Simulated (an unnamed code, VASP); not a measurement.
# Cross-check of TaC between VASP and the unnamed code, part 2 of 2

Aim: how closely do two programs agree when they are given the same cell, functional and k mesh? The structure shown is the end of the unnamed-code relaxation below.

VASP 6.6.1 and the unnamed code.

So far. Step 3 (VASP: single point, PBEsol, pair 1): The run ends at a pressure of 8.55 GPa.

### Step 6. VASP: single point, PBEsol, pair 2

Level of this step: PBEsol; plane waves and PAW (C, Ta_pv) (VASP).

The same cell, functional, mesh and smearing now go to VASP, with its own data sets.

INCAR reads:

```
SYSTEM = TaC
PREC = Accurate
ENCUT = 600
EDIFF = 1E-06
NELM = 120
ISMEAR = 1
SIGMA = 0.2
LREAL = .FALSE.
ALGO = Normal
GGA = PS
NBANDS = 13
LASPH = .TRUE.
LORBIT = 11
LWAVE = .FALSE.
LCHARG = .FALSE.
ISIF = 2
GGA_COMPAT = .FALSE.
KPAR = 2
```

POSCAR reads:

```
TaC
1.0
    0.0306109014      2.2335457411      2.2162285494
    2.2335457411      0.0306109014      2.2162285494
    2.2641566425      2.2641566425      0.0000000000
C Ta
1 1
Direct
    0.5000000000      0.5000000000      0.5000000000
    0.0000000000      0.0000000000      0.0000000000
```

KPOINTS reads:

```
Automatic mesh
0
Gamma
16 16 16
0 0 0
```

The projector-augmented-wave data sets are C and Ta_pv (PBE family, release 64).

On the command line:

```console
$ mpirun -np 2 vasp_std
```

Numbers of over 12 decimals in the logs are rounded to 6 here.

The log of the run:

```text
[banner, memory and clock lines left out]
running    2 mpi-ranks, on    1 nodes
[...]
[... a notice as in an earlier step ...]

 LDA part: xc-table for (Slater+PW92), standard interpolation
 POSCAR, INCAR and KPOINTS ok, starting setup
[...]
entering main loop
       N       E                     dE             d eps       ncg     rms          rms(c)
DAV:   1     0.870744310059E+02    0.87074E+02   -0.86582E+03 16162   0.126E+03
DAV:   2    -0.236956580985E+02   -0.11077E+03   -0.10566E+03 19504   0.318E+02
DAV:   3    -0.267418400553E+02   -0.30462E+01   -0.30071E+01 19828   0.468E+01
DAV:   4    -0.267648820704E+02   -0.23042E-01   -0.23019E-01 17821   0.431E+00
[...]
DAV:  10    -0.235136146732E+02    0.44120E-04   -0.77505E-04 20096   0.337E-01    0.414E-02
DAV:  11    -0.235135737775E+02    0.40896E-04   -0.73968E-05 19332   0.847E-02    0.950E-03
DAV:  12    -0.235135737383E+02    0.39187E-07   -0.98830E-06 19161   0.270E-02
   1 F= -.23513574E+02 E0= -.23514400E+02  d E =0.247831E-02
```

OUTCAR, selected parts (step 6):

```text
  Total       -0.6225165     -0.6225165      0.1039527     -0.7219746      0.0000000      0.0000000
  in kB      -45.1137348    -45.1137348      7.5334455    -52.3214580      0.0000000      0.0000000
  external PRESSURE =     -27.5646747 kB  Pullay stress =       0.0000000 kB

 POSITION                                       TOTAL-FORCE (eV/Angst)
 -----------------------------------------------------------------------------------
      2.26416      2.26416      2.21623         0.000000      0.000000      0.000000
      0.00000      0.00000      0.00000        -0.000000      0.000000      0.000000
 -----------------------------------------------------------------------------------
    total drift:                                0.000000      0.000000      0.000000

  FREE ENERGIE OF THE ION-ELECTRON SYSTEM (eV)
  ---------------------------------------------------
  free  energy   TOTEN  =       -23.5135737383 eV

  energy  without entropy=      -23.5160520463  energy(sigma->0) =      -23.51439984

[... 1 part as in an earlier step ...]

[... 2 further parts left out ...]
[key lines of the parts left out:]
E-fermi :   8.2209
```

The run ends at a pressure of -2.76 GPa.

### Step 7. Differences

What differs besides the data sets and the points named for the pairs above, as far as they apply: the data sets hold 17 valence electrons in the unnamed code (on its PAW soft_1 files) and 15 in VASP. Total energies have different zeros and are not compared.

Both answers:

| quantity | unnamed code | VASP | difference |
| --- | --- | --- | --- |
| pressure (GPa) | -3.49 | -2.76 | -0.74 |

### Step 8. The unnamed code: relaxation, PBEsol

This run makes the geometry at which the two programs are then compared. The cell compared in this pair holds 22.22 Å³, against 22.11 Å³ for the pair before.

The structure compared here is the end of the unnamed-code relaxation.

input.yaml reads:

```yaml
crystal:
  lattice:
    - [0.0417097085, 2.2446445481, 2.2162285494]
    - [2.2446445481, 0.0417097085, 2.2162285494]
    - [2.2863542566, 2.2863542566, 0.0]
  atoms:
    - { symbol: C, position: [0.5, 0.5, 0.5] }
    - { symbol: Ta, position: [0.0, 0.0, 0.0] }
  conventional_axes: [[0, 0, 1], [1, -1, 0], [1, 1, -1]]
kpoints:
  mp_grid: { grid: [16, 16, 16] }
hamiltonian:
  xc: pbesol
  pseudopotentials: { kind: paw, paw: { folder: soft_1 }, xc_functional: pbe }
scf:
  occupations: { method: methfessel_paxton, width: 0.2 }
output:
  forces: true
  stress: true
  eigenvalues: true
relax:
  adjacent_minimum: "off"
  f_tol: 0.001
  max_steps: 60
  cell: { stress_tol: 0.01, fix: [a, angles] }
```

On the command line:

```console
$ dft run input.yaml --threads 4 --pin off --max-ram 10240MiB --backend cpu --events-out ev --progress --plain --runs-dir out
```

The log of the run:

```text
[...]
Crystal: 2 atoms, lattice volume = 22.325 Å³
Basis set: ecut = 420 eV, 427 PW (Γ), exchange–correlation on 48×48×48 points (8 copies of the dense FFT grid, shifted against one another)
Bands: 13, of which v1, the nominal top of the filled ones, is band 9 counted from 1 (8 counted from 0)
Symmetry: 8 space group operations
[...]
k-points: 621 of 4096
[...]
k-point 620: bands = [... 5 lower, 15.0829, 15.1476, 17.6235, 18.1000, 22.2783, 23.7260, 23.7488, 26.5338]
--- Relaxed structure (5 steps of the walk, 5 accepted, 2 SCFs on fresh bases) ---
[...]
cell:  # Å, volume = 22.2199 Å³
    - [0.045816, 2.240538, 2.214057]
    - [2.240538, 0.045816, 2.214057]
    - [2.2863542566, 2.2863542566, 0.0]
  atoms:
    - { symbol: C, position: [0.500000, 0.500000, 0.500000] }
    - { symbol: Ta, position: [0, 0, 0] }
[key lines of the parts left out:]
SCF converged after 4 iterations
Free energy (F): -10055.430822 eV
Fermi energy:    19.628766 eV
P = ⅓ Tr σ = -5.0318 GPa (-50.318 kbar)
```

It took 57 s on 4 threads of Intel Xeon at 2.50GHz (Skylake/Cascade Lake), shared host; peak memory 0.53 GiB.

### Step 9. VASP: single point, PBEsol, pair 3

The same cell, functional, mesh and smearing now go to VASP, with its own data sets.

INCAR is that of step 6.

POSCAR reads:

```
TaC
1.0
    0.0458161088      2.2405381478      2.2140566088
    2.2405381478      0.0458161088      2.2140566088
    2.2863542566      2.2863542566      0.0000000000
C Ta
1 1
Direct
    0.5000000000      0.5000000000      0.5000000000
    0.0000000000      0.0000000000      0.0000000000
```

KPOINTS is that of step 6.

On the command line:

```console
$ mpirun -np 2 vasp_std
```

The log of the run:

```text
[... set-up lines as in an earlier step ...]
 entering main loop
       N       E                     dE             d eps       ncg     rms          rms(c)
DAV:   1     0.870990631996E+02    0.87099E+02   -0.86730E+03 16154   0.126E+03
DAV:   2    -0.236378199656E+02   -0.11074E+03   -0.10576E+03 19646   0.318E+02
DAV:   3    -0.267281112183E+02   -0.30903E+01   -0.30565E+01 19761   0.471E+01
DAV:   4    -0.267506523472E+02   -0.22541E-01   -0.22512E-01 18014   0.433E+00
[...]
DAV:  10    -0.234969248222E+02    0.45194E-04   -0.79407E-04 20122   0.341E-01    0.427E-02
DAV:  11    -0.234968805643E+02    0.44258E-04   -0.83024E-05 19327   0.889E-02    0.927E-03
DAV:  12    -0.234968807138E+02   -0.14949E-06   -0.95589E-06 19131   0.269E-02
   1 F= -.23496881E+02 E0= -.23497459E+02  d E =0.173505E-02
```

Parts of OUTCAR (step 9):

```text
  Total       -0.9488924     -0.9488924      0.1032224     -1.0448505      0.0000000      0.0000000
  in kB      -68.4204293    -68.4204293      7.4429091    -75.3395422      0.0000000      0.0000000
  external PRESSURE =     -43.1326498 kB  Pullay stress =       0.0000000 kB

 POSITION                                       TOTAL-FORCE (eV/Angst)
 -----------------------------------------------------------------------------------
      2.28635      2.28635      2.21406        -0.000000      0.000000      0.000000
      0.00000      0.00000      0.00000         0.000000     -0.000000      0.000000
 -----------------------------------------------------------------------------------
    total drift:                                0.000000      0.000000      0.000000

  FREE ENERGIE OF THE ION-ELECTRON SYSTEM (eV)
  ---------------------------------------------------
  free  energy   TOTEN  =       -23.4968807138 eV

  energy  without entropy=      -23.4986157590  energy(sigma->0) =      -23.49745906

[... 1 part as in an earlier step ...]

[... 2 further parts left out ...]
[key lines of the parts left out:]
E-fermi :   8.1709
```

The run ends at a pressure of -4.31 GPa.

### Step 10. Side by side

What differs besides the data sets and the points named for the pairs above, as far as they apply: the data sets hold 17 valence electrons in the unnamed code (on its PAW soft_1 files) and 15 in VASP. Total energies have different zeros and are not compared.

The two programs side by side:

| quantity | unnamed code | VASP | difference |
| --- | --- | --- | --- |
| pressure (GPa) | -5.03 | -4.31 | -0.72 |

### Step 11. Results

| Item | Value |
| --- | --- |
| difference in pressure (single point, PBEsol, pair 1) | -0.86 GPa |
| difference in pressure (single point, PBEsol, pair 2) | -0.74 GPa |
| difference in pressure (single point, PBEsol, pair 3) | -0.72 GPa |

What this shows: The difference in pressure is -0.86 GPa (single point, PBEsol, pair 1), within the 1 GPa picked in this series as the mark of a large difference. The data sets hold unlike numbers of valence electrons (17 in the unnamed code and 15 in VASP), so part of the differences may come from the potentials. 5 further pairs of this series are not shown here. How closely two codes agree says nothing of how well the functional describes the real material.

[Lines on the potential files, build, host, timing and source positions are cut from VASP's logs without a mark.]

[Logs are printed without paths, hosts, clocks, repeated set-up lines and the standing remarks that a program may print on its own settings, such as how far it seeks lower states.]

[Hosts, paths, dates, database ids (printed as entryN), source tags and the programs' standing remarks are cut or masked in the printed files.]

[VASP runs that did not converge can be left out without a line of their own.]
